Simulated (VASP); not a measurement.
# RhPb: cell size against the level of theory, part 2 of 3

Aim: relax RhPb at several levels and hold each cell against experiment. The start is a cell from a database of measured crystal structures.

VASP 6.6.1, plane waves and PAW; the level of theory is named at each step.

Still holding for the runs below: This run has no spin polarisation. Its electron count is odd, so without a moment it is a metal by construction. The k-mesh is coarse for a metal.

So far. Step 2 (Relaxation with PBEsol): It ends with forces that vanish by symmetry and a pressure of 0.01 GPa. The volume lies -0.2 % from that of the database's start, which holds the thermal and zero-point expansion of its experiment. The conventional cell has a = 5.657 and c = 4.452 Å.

### 3. Relaxation with LDA

This step: LDA; plane waves and PAW (Rh_pv, Pb_d) (VASP 6.6.1).

LDA, the lowest rung, knows the local density alone.

Input file INCAR:

```
SYSTEM = RhPb
PREC = Accurate
ENCUT = 520
EDIFF = 1E-06
NELM = 100
ISMEAR = -1
SIGMA = 0.05
LREAL = .FALSE.
ALGO = Normal
GGA = CA
NBANDS = 53
LASPH = .TRUE.
LORBIT = 11
LWAVE = .FALSE.
LCHARG = .FALSE.
KPAR = 2
IBRION = 2
NSW = 60
ISIF = 3
EDIFFG = -0.01
```

Input file POSCAR:

```
RhPb
1.0
    5.6780000000      0.0000000000      0.0000000000
   -2.8390000000      4.9172922427      0.0000000000
    0.0000000000      0.0000000000      4.4280000000
Rh Pb
3 3
Direct
    0.5000000000      0.0000000000      0.0000000000
    0.5000000000      0.5000000000      0.0000000000
    0.0000000000      0.5000000000      0.0000000000
    0.3333333333      0.6666666667      0.5000000000
    0.6666666667      0.3333333333      0.5000000000
    0.0000000000      0.0000000000      0.0000000000
```

Input file KPOINTS:

```
Automatic mesh
0
Gamma
5 5 5
0 0 0
```

The projector-augmented-wave data sets are Rh_pv and Pb_d (PBE family, release 64).

On the command line:

```sh
$ mpirun -np 2 vasp_std
```

What it wrote:

```text
[banner, memory and clock lines left out]
running    2 mpi-ranks, on    1 nodes
 distrk:  each k-point on    1 cores,    2 groups
 distr:  one band on    1 cores,    1 groups

 POSCAR found type information on POSCAR RhPb
 POSCAR found :  2 types and       6 ions
 [... a notice as in an earlier step ...]

 LDA part: xc-table for (Slater(with rela. corr.)+CA(PZ))
 , standard interpolation
 POSCAR, INCAR and KPOINTS ok, starting setup
 FFT: planning ... GRIDC
 FFT: planning ... GRID_SOFT
 FFT: planning ... GRID
 WAVECAR not read
 entering main loop
       N       E                     dE             d eps       ncg     rms          rms(c)
DAV:   1     0.125664754018E+04    0.12566E+04   -0.45832E+04  1630   0.208E+03
DAV:   2     0.963151302802E+02   -0.11603E+04   -0.11305E+04  1606   0.628E+02
DAV:   3    -0.339138892857E+02   -0.13023E+03   -0.12336E+03  1717   0.230E+02
DAV:   4    -0.408918908880E+02   -0.69780E+01   -0.68437E+01  2028   0.537E+01
DAV:   5    -0.411316033790E+02   -0.23971E+00   -0.23951E+00  2163   0.979E+00    0.134E+01
DAV:   6    -0.398418792194E+02    0.12897E+01   -0.20164E+00  1934   0.115E+01    0.574E+00
DAV:   7    -0.395371982843E+02    0.30468E+00   -0.89302E-01  1993   0.676E+00    0.194E+00
DAV:   8    -0.395115709285E+02    0.25627E-01   -0.20188E-01  1844   0.333E+00    0.515E-01
DAV:   9    -0.395065881320E+02    0.49828E-02   -0.25427E-02  1880   0.160E+00    0.109E-01
DAV:  10    -0.395066186898E+02   -0.30558E-04   -0.26537E-03  2064   0.558E-01    0.541E-02
DAV:  11    -0.395066063391E+02    0.12351E-04   -0.28940E-04  2070   0.115E-01    0.113E-02
DAV:  12    -0.395066059540E+02    0.38509E-06   -0.23322E-05  1827   0.488E-02    0.697E-03
DAV:  13    -0.395066063767E+02   -0.42271E-06   -0.26261E-06  1416   0.117E-02
   1 F= -.39506606E+02 E0= -.39497081E+02  d E =-.395066E+02
 curvature:   0.00 expect dE= 0.000E+00 dE for cont linesearch  0.000E+00
 trial: gam= 0.00000 g(F)=  0.220E-47 g(S)=  0.145E+00 ort = 0.000E+00 (trialstep = 0.100E+01)
 search vector abs. value=  0.145E+00
 bond charge predicted
       N       E                     dE             d eps       ncg     rms          rms(c)
DAV:   1    -0.456356750621E+02   -0.61291E+01   -0.11741E+02  1909   0.981E+01    0.203E+01
DAV:   2    -0.410819657030E+02    0.45537E+01   -0.33612E+01  1678   0.412E+01    0.759E+00
DAV:   3    -0.395774623738E+02    0.15045E+01   -0.50315E+00  1951   0.187E+01    0.246E+00
DAV:   4    -0.394755993312E+02    0.10186E+00   -0.61474E-01  2028   0.604E+00    0.120E+00
DAV:   5    -0.394718023724E+02    0.37970E-02   -0.48389E-02  1798   0.159E+00    0.736E-01
DAV:   6    -0.394697438419E+02    0.20585E-02   -0.14813E-02  2084   0.779E-01    0.839E-02
DAV:   7    -0.394697889745E+02   -0.45133E-04   -0.16773E-03  2105   0.279E-01    0.434E-02
DAV:   8    -0.394697554091E+02    0.33565E-04   -0.14331E-04  1921   0.124E-01    0.173E-02
DAV:   9    -0.394697522823E+02    0.31268E-05   -0.18781E-05  2060   0.356E-02    0.541E-03
DAV:  10    -0.394697523734E+02   -0.91082E-07   -0.30628E-06  1300   0.169E-02
   2 F= -.39469752E+02 E0= -.39460694E+02  d E =0.368540E-01
[...]
3 F= -.39536947E+02 E0= -.39527719E+02  d E =-.303409E-01
[...]
4 F= -.39536946E+02 E0= -.39527729E+02  d E =-.303394E-01
 curvature:  -0.18 expect dE=-0.410E-03 dE for cont linesearch -0.481E-05
 ZBRENT: accuracy reached
 trial: gam= 0.02872 g(F)=  0.101E-46 g(S)=  0.222E-02 ort =-0.194E-02 (trialstep = 0.883E+00)
 search vector abs. value=  0.223E-02
 bond charge predicted
       N       E                     dE             d eps       ncg     rms          rms(c)
DAV:   1    -0.395517171060E+02   -0.14771E-01   -0.49671E-01  1914   0.419E+00    0.590E-01
DAV:   2    -0.395419308880E+02    0.97862E-02   -0.22780E-02  1955   0.161E+00    0.338E-01
DAV:   3    -0.395387538070E+02    0.31771E-02   -0.65315E-03  2186   0.699E-01    0.166E-01
DAV:   4    -0.395379603312E+02    0.79348E-03   -0.29231E-03  1989   0.355E-01    0.270E-02
DAV:   5    -0.395379739794E+02   -0.13648E-04   -0.31464E-04  2070   0.191E-01    0.154E-02
DAV:   6    -0.395379746679E+02   -0.68843E-06   -0.24243E-05  1934   0.365E-02    0.571E-03
DAV:   7    -0.395379747762E+02   -0.10830E-06   -0.19048E-06  1035   0.106E-02
   5 F= -.39537975E+02 E0= -.39529030E+02  d E =-.102896E-02
 trial-energy change:   -0.001029  1 .order   -0.000992   -0.001914   -0.000069
 step:   0.9128(harm=  0.9165)  dis= 0.00000  next Energy=   -39.537976 (dE=-0.103E-02)
 reached required accuracy - stopping structural energy minimisation
```

Wall time 3.4 min (2 MPI ranks of AMD EPYC 7R43, shared host); peak memory 0.43 GiB; 6.5 min of CPU time.

Parts of OUTCAR (step 3):

```text
The static configuration has the point symmetry D_6h.

 Found     15 irreducible k-points:

   NELECT =      87.0000    total number of electrons

 E-fermi :   9.2061

 k-point     1 :       0.0000    0.0000    0.0000
  band No.  band energies     occupation
    ...
     39       8.3462      2.00000
     40       8.4275      2.00000
     41       8.4275      2.00000
     42       8.4687      2.00000
     43       8.4687      2.00000
     44       9.3486      0.10928
     45      10.0309      0.00000
     46      11.4624      0.00000
     47      11.4624      0.00000
     48      12.3266      0.00000
    ...

 k-point     2 :       0.2000   -0.0000    0.0000
  band No.  band energies     occupation
    ...
     39       8.1898      2.00000
     40       8.4022      2.00000
     41       8.4496      2.00000
     42       8.6631      1.99996
     43       9.2592      0.51361
     44      10.0611      0.00000
     45      10.0887      0.00000
     46      11.6642      0.00000
     47      11.7007      0.00000
     48      12.4452      0.00000
    ...

  Total        0.0359295      0.0359295      0.0525594      0.0000000     -0.0000000      0.0000000
  in kB        0.4768774      0.4768774      0.6975983      0.0000000     -0.0000000      0.0000000
  external PRESSURE =       0.5504510 kB  Pullay stress =       0.0000000 kB

  energy-cutoff  :      520.00
  volume of cell :      120.71
      direct lattice vectors                 reciprocal lattice vectors
     5.618112556 -0.000000000 -0.000000000     0.177995722  0.102765878 -0.000000000
    -2.809056278  4.865428195  0.000000000     0.000000000  0.205531756 -0.000000000
     0.000000000  0.000000000  4.416151381    -0.000000000 -0.000000000  0.226441513

 POSITION                                       TOTAL-FORCE (eV/Angst)
 -----------------------------------------------------------------------------------
      2.80906     -0.00000     -0.00000         0.000000     -0.000000     -0.000000
      1.40453      2.43271      0.00000        -0.000000     -0.000000     -0.000000
     -1.40453      2.43271      0.00000         0.000000     -0.000000     -0.000000
     -0.00000      3.24362      2.20808        -0.000000      0.000000      0.000000
      2.80906      1.62181      2.20808         0.000000      0.000000     -0.000000
      0.00000      0.00000      0.00000        -0.000000     -0.000000     -0.000000
 -----------------------------------------------------------------------------------
    total drift:                                0.000000     -0.000000     -0.000000

  FREE ENERGIE OF THE ION-ELECTRON SYSTEM (eV)
  ---------------------------------------------------
  free  energy   TOTEN  =       -39.5379747762 eV

  energy  without entropy=      -39.5200857667  energy(sigma->0) =      -39.52903027

 total charge
# of ion       s       p       d       tot
------------------------------------------
    1        0.313   6.232   7.351  13.897
    2        0.313   6.232   7.351  13.897
    3        0.313   6.232   7.351  13.897
    4        1.238   1.019   9.871  12.128
    5        1.238   1.019   9.871  12.128
    6        1.265   0.882   9.857  12.004
--------------------------------------------------
tot          4.681  21.616  51.655  77.952

[... 8 parts as in an earlier step ...]

[... 5 further parts left out ...]
```

CONTCAR:

```
RhPb
   1.00000000000000
     5.6181125561487457   -0.0000000000000000   -0.0000000000000000
    -2.8090562780743729    4.8654281949567215    0.0000000000000000
     0.0000000000000000    0.0000000000000000    4.4161513805402217
  Rh              Pb
     3     3
Direct
     0.5000000000000000    0.0000000000000000    0.0000000000000000
     0.5000000000000000    0.5000000000000000    0.0000000000000000
     0.0000000000000000    0.5000000000000000    0.0000000000000000
     0.3333333332999970    0.6666666667000030    0.5000000000000000
     0.6666666667000030    0.3333333332999970    0.5000000000000000
     0.0000000000000000    0.0000000000000000    0.0000000000000000
```

The PAW data sets were made with PBE, though LDA sets exist; this is a small mismatch.

Step by step:

```tsv
step	energy less that of the first step (eV)	largest force (eV/Å)	pressure (GPa)	volume (Å³)
1	0.0000	0.0000	-3.12	123.63
2	0.0369	0.0000	5.45	116.59
3	-0.0303	0.0000	0.04	120.72
4	-0.0303	0.0000	0.12	120.66
5	-0.0314	0.0000	0.06	120.71
```

```tsv
conventional cell, symmetrised	before	after	change
a (Å)	5.678	5.618	-1.1 %
b (Å)	5.678	5.618	-1.1 %
c (Å)	4.428	4.416	-0.3 %
volume (Å³/atom)	20.61	20.12	-2.4 %
```

Final coordinates:

```xyz
6
Lattice="5.6181 0.0000 0.0000 -2.8091 4.8654 0.0000 0.0000 0.0000 4.4162" Properties=species:S:1:pos:R:3 pbc="T T T"
Rh    2.8091    0.0000    0.0000
Rh    1.4045    2.4327    0.0000
Rh   -1.4045    2.4327    0.0000
Pb    0.0000    3.2436    2.2081
Pb    2.8091    1.6218    2.2081
Pb    0.0000    0.0000    0.0000
```

This step gave:

```yaml
free_energy_toten: -39.54 eV
energy_at_zero_smearing: -39.53 eV
fermi_energy: 9.206 eV
pressure: 0.05505 GPa
scf_cycles_over_all_ionic_steps: 44
```

It ends at 20.12 Å³/atom, -2.4 % from the start, with 0.06 GPa left. The conventional cell has a = 5.618 and c = 4.416 Å.

### 4. Relaxation with PBE

This step: PBE; plane waves and PAW (Rh_pv, Pb_d) (VASP 6.6.1).

PBE, the usual starting point, adds the gradient of the density.

Changes to INCAR since step 3:

```diff
@@ -9,3 +9,3 @@
 ALGO = Normal
-GGA = CA
+GGA = PE
 NBANDS = 53
```

POSCAR is that of step 3.

KPOINTS is that of step 3.

On the command line:

```sh
$ mpirun -np 2 vasp_std
```

What it wrote:

```text
[banner, memory and clock lines left out]
running    2 mpi-ranks, on    1 nodes
[...]
LDA part: xc-table for (Slater+PW92), standard interpolation
 POSCAR, INCAR and KPOINTS ok, starting setup
[...]
entering main loop
       N       E                     dE             d eps       ncg     rms          rms(c)
DAV:   1     0.126344009371E+04    0.12634E+04   -0.46032E+04  1630   0.209E+03
DAV:   2     0.104197355951E+03   -0.11592E+04   -0.11298E+04  1598   0.631E+02
DAV:   3    -0.266648668798E+02   -0.13086E+03   -0.12410E+03  1730   0.231E+02
DAV:   4    -0.336797323607E+02   -0.70149E+01   -0.68949E+01  2012   0.538E+01
[...]
DAV:  11    -0.327608626129E+02   -0.61206E-04   -0.32569E-04  2140   0.165E-01    0.236E-02
DAV:  12    -0.327608876126E+02   -0.25000E-04   -0.60050E-05  1955   0.779E-02    0.824E-03
DAV:  13    -0.327608885673E+02   -0.95463E-06   -0.89398E-06  1611   0.193E-02
   1 F= -.32760889E+02 E0= -.32751961E+02  d E =-.327609E+02
[... from here on, the cycles between the ionic steps are left out ...]
   2 F= -.32723526E+02 E0= -.32713137E+02  d E =0.373625E-01
   3 F= -.32862190E+02 E0= -.32852957E+02  d E =-.101302E+00
   4 F= -.32862200E+02 E0= -.32852978E+02  d E =-.101311E+00
   5 F= -.32863192E+02 E0= -.32854015E+02  d E =-.992035E-03
   6 F= -.32863226E+02 E0= -.32854053E+02  d E =-.102671E-02
   7 F= -.32863177E+02 E0= -.32854008E+02  d E =-.977589E-03
   8 F= -.32863228E+02 E0= -.32854057E+02  d E =-.102835E-02
[...]
reached required accuracy - stopping structural energy minimisation
```

Wall time 5.2 min (2 MPI ranks); peak memory 0.51 GiB; 10 min of CPU time.

OUTCAR, selected parts (step 4):

```text
  Total        0.0466054      0.0466054      0.0296776      0.0000000      0.0000000      0.0000000
  in kB        0.5769425      0.5769425      0.3673885      0.0000000      0.0000000      0.0000000
  external PRESSURE =       0.5070912 kB  Pullay stress =       0.0000000 kB

 POSITION                                       TOTAL-FORCE (eV/Angst)
 -----------------------------------------------------------------------------------
      2.87386      0.00000      0.00000        -0.000000      0.000000      0.000000
      1.43693      2.48884     -0.00000        -0.000000      0.000000      0.000000
     -1.43693      2.48884     -0.00000        -0.000000     -0.000000      0.000000
     -0.00000      3.31845      2.26183        -0.000000     -0.000000     -0.000000
      2.87386      1.65923      2.26183         0.000000      0.000000      0.000000
     -0.00000      0.00000     -0.00000        -0.000000     -0.000000      0.000000
 -----------------------------------------------------------------------------------
    total drift:                                0.000000     -0.000000     -0.000000

  FREE ENERGIE OF THE ION-ELECTRON SYSTEM (eV)
  ---------------------------------------------------
  free  energy   TOTEN  =       -32.8632280310 eV

  energy  without entropy=      -32.8448858928  energy(sigma->0) =      -32.85405696

[... 2 parts as in an earlier step ...]

[... 2 further parts left out ...]
[key lines of the parts left out:]
E-fermi :   8.5887
```

Relaxation path:

```tsv
step	energy less that of the first step (eV)	largest force (eV/Å)	pressure (GPa)	volume (Å³)
1	0.0000	0.0000	5.71	123.63
2	0.0374	0.0000	-5.43	137.23
3	-0.1013	0.0000	-0.10	129.60
4	-0.1013	0.0000	0.00	129.48
5	-0.1023	0.0000	0.04	129.44
6	-0.1023	0.0000	0.05	129.43
7	-0.1023	0.0000	0.06	129.41
8	-0.1023	0.0000	0.05	129.42
```

```tsv
conventional cell, symmetrised	before	after	change
a (Å)	5.678	5.748	+1.2 %
b (Å)	5.678	5.748	+1.2 %
c (Å)	4.428	4.524	+2.2 %
volume (Å³/atom)	20.61	21.57	+4.7 %
```

The relaxed structure:

```xyz
6
Lattice="5.7477 0.0000 0.0000 -2.8739 4.9777 0.0000 0.0000 0.0000 4.5237" Properties=species:S:1:pos:R:3 pbc="T T T"
Rh    2.8739    0.0000    0.0000
Rh    1.4369    2.4888    0.0000
Rh   -1.4369    2.4888    0.0000
Pb    0.0000    3.3185    2.2618
Pb    2.8739    1.6592    2.2618
Pb    0.0000    0.0000    0.0000
```

It ends at 21.57 Å³/atom, +4.7 % from the start, with 0.05 GPa left. The conventional cell has a = 5.748 and c = 4.524 Å.

### 5. Relaxation with r2SCAN

This step: r2SCAN; plane waves and PAW (Rh_pv, Pb_d) (VASP 6.6.1).

r2SCAN adds the kinetic-energy density, costs more than a GGA and is run with LASPH.

Changes to INCAR since step 4:

```diff
@@ -9,5 +9,5 @@
 ALGO = Normal
-GGA = PE
+METAGGA = R2SCAN
+LASPH = .TRUE.
 NBANDS = 53
-LASPH = .TRUE.
 LORBIT = 11
```

POSCAR is that of step 4.

KPOINTS is that of step 4.

On the command line:

```sh
$ mpirun -np 2 vasp_std
```

What it wrote:

```text
[banner, memory and clock lines left out]
running    2 mpi-ranks, on    1 nodes
[...]
[... a notice as in an earlier step ...]

 LDA part: xc-table for (None), standard interpolation
 POSCAR, INCAR and KPOINTS ok, starting setup
[...]
entering main loop
       N       E                     dE             d eps       ncg     rms          rms(c)
DAV:   1     0.107197446364E+04    0.10720E+04   -0.47015E+04  1630   0.213E+03
DAV:   2    -0.124505611330E+03   -0.11965E+04   -0.11655E+04  1606   0.645E+02
DAV:   3    -0.259048222666E+03   -0.13454E+03   -0.12788E+03  1714   0.238E+02
DAV:   4    -0.266403670634E+03   -0.73554E+01   -0.72226E+01  2020   0.555E+01
[...]
DAV:  13    -0.242069809688E+03   -0.12146E-05   -0.30478E-05  1766   0.356E-02    0.544E-03
DAV:  14    -0.242069807688E+03    0.19998E-05   -0.16221E-06  1121   0.114E-02    0.201E-03
DAV:  15    -0.242069806935E+03    0.75333E-06   -0.69022E-07   905   0.645E-03
   1 F= -.24206981E+03 E0= -.24206192E+03  d E =-.242070E+03
[... from here on, the cycles between the ionic steps are left out ...]
   2 F= -.24205174E+03 E0= -.24204333E+03  d E =0.180666E-01
   3 F= -.24209129E+03 E0= -.24208325E+03  d E =-.214844E-01
   4 F= -.24209129E+03 E0= -.24208326E+03  d E =-.214817E-01
   5 F= -.24209172E+03 E0= -.24208374E+03  d E =-.430664E-03
   6 F= -.24209173E+03 E0= -.24208375E+03  d E =-.437674E-03
   7 F= -.24209173E+03 E0= -.24208375E+03  d E =-.437707E-03
[...]
reached required accuracy - stopping structural energy minimisation
```

Run time: 20 min. Hardware: 2 MPI ranks; peak memory 0.53 GiB; 39 min of CPU time.

From OUTCAR (step 5):

```text
  Total        0.0358130      0.0358130      0.0373242      0.0000000      0.0000000      0.0000000
  in kB        0.4549588      0.4549588      0.4741561      0.0000000      0.0000000      0.0000000
  external PRESSURE =       0.4613579 kB  Pullay stress =       0.0000000 kB

 POSITION                                       TOTAL-FORCE (eV/Angst)
 -----------------------------------------------------------------------------------
     -0.00000      4.94048      0.00000        -0.000000      0.000000     -0.000000
      1.42619      2.47024      0.00000         0.000000      0.000000     -0.000000
      4.27858      2.47024      0.00000         0.000000     -0.000000     -0.000000
     -0.00000      3.29365      2.23739         0.000000      0.000000      0.000000
      2.85239      1.64683      2.23739        -0.000000      0.000000     -0.000000
      5.70478     -0.00000      0.00000         0.000000     -0.000000     -0.000000
 -----------------------------------------------------------------------------------
    total drift:                                0.000000     -0.000000     -0.000000

  FREE ENERGIE OF THE ION-ELECTRON SYSTEM (eV)
  ---------------------------------------------------
  free  energy   TOTEN  =      -242.0917263119 eV

  energy  without entropy=     -242.0757804742  energy(sigma->0) =     -242.08375339

[... 2 parts as in an earlier step ...]

[... 2 further parts left out ...]
[key lines of the parts left out:]
E-fermi :   8.8288
```

[end of part 2 of 3]

[Lines on the potential files, build, host, timing and source positions are cut from VASP's logs without a mark.]

[Logs are printed without paths, hosts, clocks, repeated set-up lines and the standing remarks that a program may print on its own settings, such as how far it seeks lower states.]

[Hosts, paths, dates, database ids (printed as entryN), source tags and the programs' standing remarks are cut or masked in the printed files.]

[A measured line is paired with the nearest computed mode of its activity, which favours agreement.]

[In band tables of VASP the shares of atoms and orbitals are scaled to a sum of 1 inside the atoms' spheres.]
